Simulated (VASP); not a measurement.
# MgH4Cl2O2 (C2/m) in VASP: single point with r2SCAN

Aim: the single point of MgH4Cl2O2 with r2SCAN.

All numbers are computed with VASP 6.6.1; they aren't measurements. Logs are shortened: lines on timing, memory, paths and dates and some standing lists are left out, and cuts for length are marked.

**1. The cell of the first run**

The structure is monoclinic, space group C2/m (No. 12). Conventional cell: a = 7.389 Å, b = 8.529 Å, c = 3.632 Å, α = 90.00°, β = 98.58°, γ = 90.00°. Mg (site symmetry 2/m) has 2 O at 2.00 Å and 4 Cl at 2.48 to 2.55 Å within 2.6 Å. Within 4.1 Å of Cl (site symmetry m) lie 16 H at 2.43 to 4.07 Å and 2 Mg at 2.48 to 2.55 Å and 8 O at 3.18 to 3.77 Å and 4 Cl at 3.47 to 3.97 Å. O (site symmetry 2) has 2 H at 0.97 Å within 1.3 Å. H (site symmetry 1) has 1 O at 0.97 Å within 1.3 Å.

**2. Single point, r2SCAN**

The input, POSCAR:

```
MgH4Cl2O2
1.0
    3.6947500000      4.2646380000      0.0000000000
    3.6947500000     -4.2646380000      0.0000000000
    0.5418240000      0.0000000000     -3.5911280000
Mg Cl O H
1 2 2 4
Direct
    0.0000000000      0.0000000000      0.0000000000
    0.2372300000      0.2372300000      0.4412000000
    0.7627700000      0.7627700000      0.5588000000
    0.2342000000      0.7658000000      0.0000000000
    0.7658000000      0.2342000000      0.0000000000
    0.4095500000      0.8019500000      0.9770000000
    0.1980500000      0.5904500000      0.0230000000
    0.5904500000      0.1980500000      0.0230000000
    0.8019500000      0.4095500000      0.9770000000
```

The input, INCAR.step1:

```
PREC     = Accurate       # precision mode
ENCUT    = 520            # plane-wave cutoff, eV
ISMEAR   = -1             # smearing method
SIGMA    = 0.1            # smearing width, eV
LREAL    = False          # projectors in reciprocal space
LASPH    = True           # aspherical terms in the spheres
NELM     = 60             # most SCF steps
NBANDS   = 26             # bands
GGA      = PE             # functional
ALGO     = Normal         # electronic algorithm
EDIFF    = 1E-4           # SCF threshold, eV
LWAVE    = True           # write WAVECAR
LCHARG   = False          # write CHGCAR
```

The input, INCAR.step2:

```
PREC     = Accurate       # precision mode
ENCUT    = 520            # plane-wave cutoff, eV
EDIFF    = 1E-6           # SCF threshold, eV
ISMEAR   = -1             # smearing method
SIGMA    = 0.1            # smearing width, eV
LREAL    = False          # projectors in reciprocal space
LASPH    = True           # aspherical terms in the spheres
NELM     = 60             # most SCF steps
ALGO     = Normal         # electronic algorithm
ISIF     = 2              # what is computed and relaxed
LWAVE    = False          # write WAVECAR
LCHARG   = True           # write CHGCAR
METAGGA  = R2SCAN         # meta-GGA
LMIXTAU  = True         
LELF     = True           # ELF
LVHAR    = True         
NBANDS   = 26             # bands
ISTART   = 1
```

The input, KPOINTS:

```
regular mesh
0
Gamma
  5 5 7
```

Potentials or basis: VASP PAW PBE potentials, release 64 (Mg, Cl, O, H).

Run with:

```
$ cat potpaw_PBE.64/Mg/POTCAR potpaw_PBE.64/Cl/POTCAR potpaw_PBE.64/O/POTCAR potpaw_PBE.64/H/POTCAR > POTCAR
$ cp INCAR.step1 INCAR
$ mpirun -np 1 vasp_std > vasp.out
$ cp INCAR.step2 INCAR
$ mpirun -np 1 vasp_std > vasp.out
```

OUTCAR:

```text
PREC = Accurate
   ENCUT = 520
   EDIFF = 1E-6
   ISMEAR = -1
   LREAL = False
   LASPH = True
   NELM = 60
   ISIF = 2
   METAGGA = R2SCAN
   ISTART = 1

 ion  position               nearest neighbor table
   1  0.000  0.000  0.000-   4 2.00   5 2.00   3 2.48   2 2.48   3 2.55   2 2.55
   2  0.237  0.237  0.441-   1 2.48   1 2.55
   3  0.763  0.763  0.559-   1 2.48   1 2.55
   4  0.234  0.766  0.000-   6 0.97   7 0.97   1 2.00
   5  0.766  0.234  0.000-   8 0.97   9 0.97   1 2.00
   6  0.410  0.802  0.977-   4 0.97
   7  0.198  0.590  0.023-   4 0.97
   8  0.590  0.198  0.023-   5 0.97
   9  0.802  0.410  0.977-   5 0.97

  LATTYP: Found a base centered monoclinic cell.
 ALAT       =     7.3895000000
 B/A-ratio  =     1.1542426416
 C/A-ratio  =     0.4914774727
 COS(beta)  =    -0.1491899500

  Lattice vectors:

 A1 = (  -3.6947500000,  -4.2646380000,   0.0000000000)
 A2 = (  -3.6947500000,   4.2646380000,   0.0000000000)
 A3 = (   0.5418240000,   0.0000000000,  -3.5911280000)

Analysis of symmetry for initial positions (statically):
=====================================================================
 Subroutine PRICEL returns:
 Original cell was already a primitive cell.

 Routine SETGRP: Setting up the symmetry group for a
 base centered monoclinic supercell.

 Subroutine GETGRP returns: Found  4 space group operations
 (whereof  4 operations were pure point group operations)
 out of a pool of  4 trial point group operations.

The static configuration has the point symmetry C_2h.

Analysis of symmetry for dynamics (positions and initial velocities):
=====================================================================
 Subroutine PRICEL returns:
 Original cell was already a primitive cell.

 Routine SETGRP: Setting up the symmetry group for a
 base centered monoclinic supercell.

 Subroutine GETGRP returns: Found  4 space group operations
 (whereof  4 operations were pure point group operations)
 out of a pool of  4 trial point group operations.

The dynamic configuration has the point symmetry C_2h.

 Subroutine INISYM returns: Found  4 space group operations
 (whereof  4 operations are pure point group operations),
 and found     1 'primitive' translations

----------------------------------------------------------------------------------------

                                     Primitive cell

  volume of cell :     113.1692

  direct lattice vectors                    reciprocal lattice vectors
     3.694750000  4.264638000  0.000000000     0.135327153  0.117243245  0.020417958
     3.694750000 -4.264638000  0.000000000     0.135327153 -0.117243245  0.020417958
     0.541824000  0.000000000 -3.591128000     0.000000000  0.000000000 -0.278464037

  length of vectors
     5.642545067  5.642545067  3.631772785     0.180211848  0.180211848  0.278464037

  position of ions in fractional coordinates (direct lattice)
     0.000000000  0.000000000  0.000000000
     0.237230000  0.237230000  0.441200000
     0.762770000  0.762770000  0.558800000
     0.234200000  0.765800000  0.000000000
     0.765800000  0.234200000  0.000000000
     0.409550000  0.801950000  0.977000000
     0.198050000  0.590450000  0.023000000
     0.590450000  0.198050000  0.023000000
     0.801950000  0.409550000  0.977000000

  ion indices of the primitive-cell ions
   primitive index   ion index
                 1           1
                 2           2
                 3           3
                 4           4
                 5           5
                 6           6
                 7           7
                 8           8
                 9           9

----------------------------------------------------------------------------------------

 KPOINTS: regular mesh

Automatic generation of k-mesh.
 Grid dimensions read from file:
 generate k-points for:    5    5    7

 Generating k-lattice:

  Cartesian coordinates                     Fractional coordinates (reciprocal lattice)
     0.027065431  0.023448649  0.004083592     0.200000000  0.000000000  0.000000000
     0.027065431 -0.023448649  0.004083592     0.000000000  0.200000000  0.000000000
     0.000000000  0.000000000 -0.039780577     0.000000000  0.000000000  0.142857143

  Length of vectors
     0.036042370  0.036042370  0.039780577

  Shift w.r.t. Gamma in fractional coordinates (k-lattice)
     0.000000000  0.000000000  0.000000000

 Subroutine IBZKPT returns following result:
 ===========================================

 Found     54 irreducible k-points:

 Following reciprocal coordinates:
            Coordinates               Weight
  0.000000  0.000000  0.000000      1.000000
  0.200000 -0.000000 -0.000000      4.000000
  0.400000  0.000000  0.000000      4.000000
  0.200000  0.200000 -0.000000      2.000000
  0.400000  0.200000  0.000000      4.000000
 -0.400000  0.200000 -0.000000      4.000000
[... 16 lines left out ...]
 -0.200000 -0.400000  0.142857      4.000000
 -0.200000 -0.200000  0.142857      2.000000
 [... further k-points ...]
   k-points           NKPTS =     54   k-points in BZ     NKDIM =     54   number of bands    NBANDS=     26
   number of dos      NEDOS =    301   number of ions     NIONS =      9
   total plane-waves  NPLWV =  49392
   dimension x,y,z NGX =    42 NGY =   42 NGZ =   28
   dimension x,y,z NGXF=    84 NGYF=   84 NGZF=   56
   ions per type =               1   2   2   4
   NGX,Y,Z   is equivalent  to a cutoff of  12.37, 12.37, 12.82 a.u.
   NGXF,Y,Z  is equivalent  to a cutoff of  24.75, 24.75, 25.63 a.u.
 SYSTEM =  unknown system
   PREC   = accura    normal or accurate (medium, high low for compatibility)
   ISTART =      1    job   : 0-new  1-cont  2-samecut
   ICHARG =      0    charge: 1-file 2-atom 10-const
   ISPIN  =      1    spin polarized calculation?
   LNONCOLLINEAR =      F non collinear calculations
   LSORBIT =      F    spin-orbit coupling
   LASPH  =      T    aspherical Exc in radial PAW
   ENCUT  =  520.0 eV  38.22 Ry    6.18 a.u.  10.49 10.49  6.75*2*pi/ulx,y,z
   NELM   =     60;   NELMIN=  2; NELMDL=  0     # of ELM steps
   EDIFF  = 0.1E-05   stopping-criterion for ELM
   LREAL  =      F    real-space projection
   EDIFFG = 0.1E-04   stopping-criterion for IOM
   NSW    =      0    number of steps for IOM
   IBRION =     -1    ionic relax: 0-MD 1-quasi-New 2-CG
   NFREE  =      0    steps in history (QN), initial steepest desc. (CG)
   ISIF   =      2    stress and relaxation
   ISYM   =      2    0-nonsym 1-usesym 2-fastsym
   POTIM  = 0.5000    time-step for ionic-motion
   TEBEG  =    0.0;   TEEND  =   0.0 temperature during run
   PSTRESS=    0.0 pullay stress
   NELECT =      32.0000    total number of electrons
   NUPDOWN=      -1.0000    fix difference up-down
   EMIN   =  10.00;   EMAX   =-10.00  energy-range for DOS
   EFERMI =   0.00;   METHOD = LEGACY
   ISMEAR =    -1;   SIGMA  =   0.10  broadening in eV -4-tet -1-fermi 0-gaus
   EFERMI_NEDOS =   21; number of points for ismear=-14 and -15
   IALGO  =     38    algorithm
   IMIX   =      4    mixing-type and parameters
     AMIX     =   0.40;   BMIX     =  1.00
     AMIX_MAG =   1.60;   BMIX_MAG =  1.00
  volume/ion in A,a.u.               =      12.57        84.86
  Fermi-wavevector in a.u.,A,eV,Ry     =   1.074522  2.030553 15.709263  1.154598
  Thomas-Fermi vector in A             =   2.210353
   LORBIT       =      0    0 simple, 1 ext, 2 COOP (PROOUT), +10 PAW based schemes
   METAGGA = R2SCAN    functional components
   LHFCALC =     F    Hartree Fock is set to
   AEXX    =    0.0000 exact exchange contribution
   IVDW    =     0    specifies the selected vdW correction
   LEPSILON=     F    determine dielectric tensor
   LRPA    =     F    only Hartree local field effects (RPA)
 non-spin polarized calculation
  energy-cutoff  :      520.00
  volume of cell :      113.17
 maximum number of plane-waves:      3068
 NGX is ok and might be reduce to    42
   NGX = 21   NGY = 21   NGZ = 13

 number of electron      32.0000009 magnetization

 Free energy of the ion-electron system (eV)
  ---------------------------------------------------
  ext. energy  EPLUGINS =         0.00000000
  ---------------------------------------------------
  free energy    TOTEN  =       -54.75058554 eV

  energy without entropy =      -54.75058554  energy(sigma->0) =      -54.75058554

 E-fermi :   1.0302     XC(G=0):  -8.7698

 val. band max:       -1.1858475958   @ k =   0.4000   0.4000   0.4286
 cond. band min:       4.1980335425   @ k =   0.0000   0.0000   0.0000
 fundamental gap:      5.3838811383
 Fermi energy:         1.0302038348

 k-point     1 :       0.0000    0.0000    0.0000
  band No.  band energies     occupation
      1     -21.7723      2.00000
      2     -21.6608      2.00000
      3     -14.6607      2.00000
      4     -14.3934      2.00000
      5      -8.9763      2.00000
      6      -8.3369      2.00000
[... 18 lines left out ...]
     25      11.7791      0.00000
     26      12.1054      0.00000

 k-point     2 :       0.2000   -0.0000   -0.0000
  band No.  band energies     occupation
      1     -21.7609      2.00000
      2     -21.6703      2.00000
      3     -14.6615      2.00000
      4     -14.4174      2.00000
      5      -8.8974      2.00000
      6      -8.3813      2.00000
[... 18 lines left out ...]
     25      11.6119      0.00000
     26      12.0741      0.00000

 k-point     3 :       0.4000    0.0000    0.0000
  band No.  band energies     occupation
      1     -21.7330      2.00000
      2     -21.6957      2.00000
      3     -14.6611      2.00000
      4     -14.4573      2.00000
      5      -8.7105      2.00000
      6      -8.5141      2.00000
[... 572 lines left out ...]
 k-point    23 :      -0.2000   -0.4000    0.1429
  band No.  band energies     occupation
      1     -21.7104      2.00000
      2     -21.7016      2.00000
      3     -14.6241      2.00000
      4     -14.4368      2.00000
      5      -8.6230      2.00000
      6      -8.5172      2.00000
[... 18 lines left out ...]
     25      10.8051      0.00000
     26      11.6828      0.00000

 k-point    24 :      -0.2000   -0.2000    0.1429
  band No.  band energies     occupation
      1     -21.7331      2.00000
      2     -21.6815      2.00000
      3     -14.6211      2.00000
      4     -14.4116      2.00000
      5      -8.7199      2.00000
      6      -8.4749      2.00000
[... 18 lines left out ...]
     25      11.1279      0.00000
     26      12.0497      0.00000

 [... further k-points ...]

------------------------ aborting loop because EDIFF is reached ----------------------------------------

  FORCE on cell =-STRESS in cart. coord.  units (eV):
  Direction    XX          YY          ZZ          XY          YZ          ZX
  --------------------------------------------------------------------------------------
  -------------------------------------------------------------------------------------
  Total        0.8283776      0.7281423     -1.0546695      0.0000000      0.0000000      0.8240351
  in kB       11.7276456     10.3085774    -14.9313429      0.0000000      0.0000000     11.6661672
  external PRESSURE =       2.3682934 kB  Pullay stress =       0.0000000 kB

 VOLUME and BASIS-vectors are now :
 -----------------------------------------------------------------------------
  energy-cutoff  :      520.00
  volume of cell :      113.17
      direct lattice vectors                 reciprocal lattice vectors
     3.694750000  4.264638000  0.000000000     0.135327153  0.117243245  0.020417958
     3.694750000 -4.264638000  0.000000000     0.135327153 -0.117243245  0.020417958
     0.541824000  0.000000000 -3.591128000     0.000000000  0.000000000 -0.278464037

 POSITION                                       TOTAL-FORCE (eV/Angst)
 -----------------------------------------------------------------------------------
      0.00000      0.00000      0.00000         0.000000     -0.000000     -0.000000
      1.99206      0.00000     -1.58441         0.117158     -0.000000      0.245604
      5.93926      0.00000     -2.00672        -0.117158     -0.000000     -0.245604
      3.69475     -2.26708      0.00000         0.000000      0.510277     -0.000000
      3.69475      2.26708      0.00000         0.000000     -0.510277     -0.000000
      5.00555     -1.67344     -3.50853        -0.282818     -0.090126      0.160975
      2.92577     -1.67344     -0.08260         0.282818     -0.090126     -0.160975
      2.92577      1.67344     -0.08260         0.282818      0.090126     -0.160975
      5.00555      1.67344     -3.50853        -0.282818      0.090126      0.160975
 -----------------------------------------------------------------------------------
    total drift:                                0.000000      0.000000     -0.000000

  FREE ENERGIE OF THE ION-ELECTRON SYSTEM (eV)
  ---------------------------------------------------
  free  energy   TOTEN  =       -54.7505855438 eV

  energy  without entropy=      -54.7505855436  energy(sigma->0) =      -54.75058554
```

It took 5.1 min on 1 thread of Intel Xeon Platinum 8488C (Sapphire Rapids), shared host; peak memory 0.33 GiB.

What came out:

```yaml
Free_energy: -54.7506 eV
Pressure: 0.2 GPa
Largest_force: 0.510 eV/Å
Band_gap_on_the_k_mesh: 5.38 eV (least direct gap 5.61 eV)
```

Forces in eV/Å, atoms in the order of the input:
```
Mg   0.000  0.000  0.000
Cl   0.117  0.000  0.246
Cl  -0.117  0.000 -0.246
O    0.000  0.510  0.000
O    0.000 -0.510  0.000
H   -0.283 -0.090  0.161
H    0.283 -0.090 -0.161
H    0.283  0.090 -0.161
H   -0.283  0.090  0.161
```

Stress tensor (GPa, compression positive):
```
 1.17  0.00  1.17
 0.00  1.03  0.00
 1.17  0.00 -1.49
```

Caveat: the PAW data sets were made with another functional, which shifts forces and pressure a little; an odd mesh through Γ misses points on the zone boundary, where band edges can lie. r2SCAN opens gaps a little over a GGA but as a rule still falls short of measured ones.
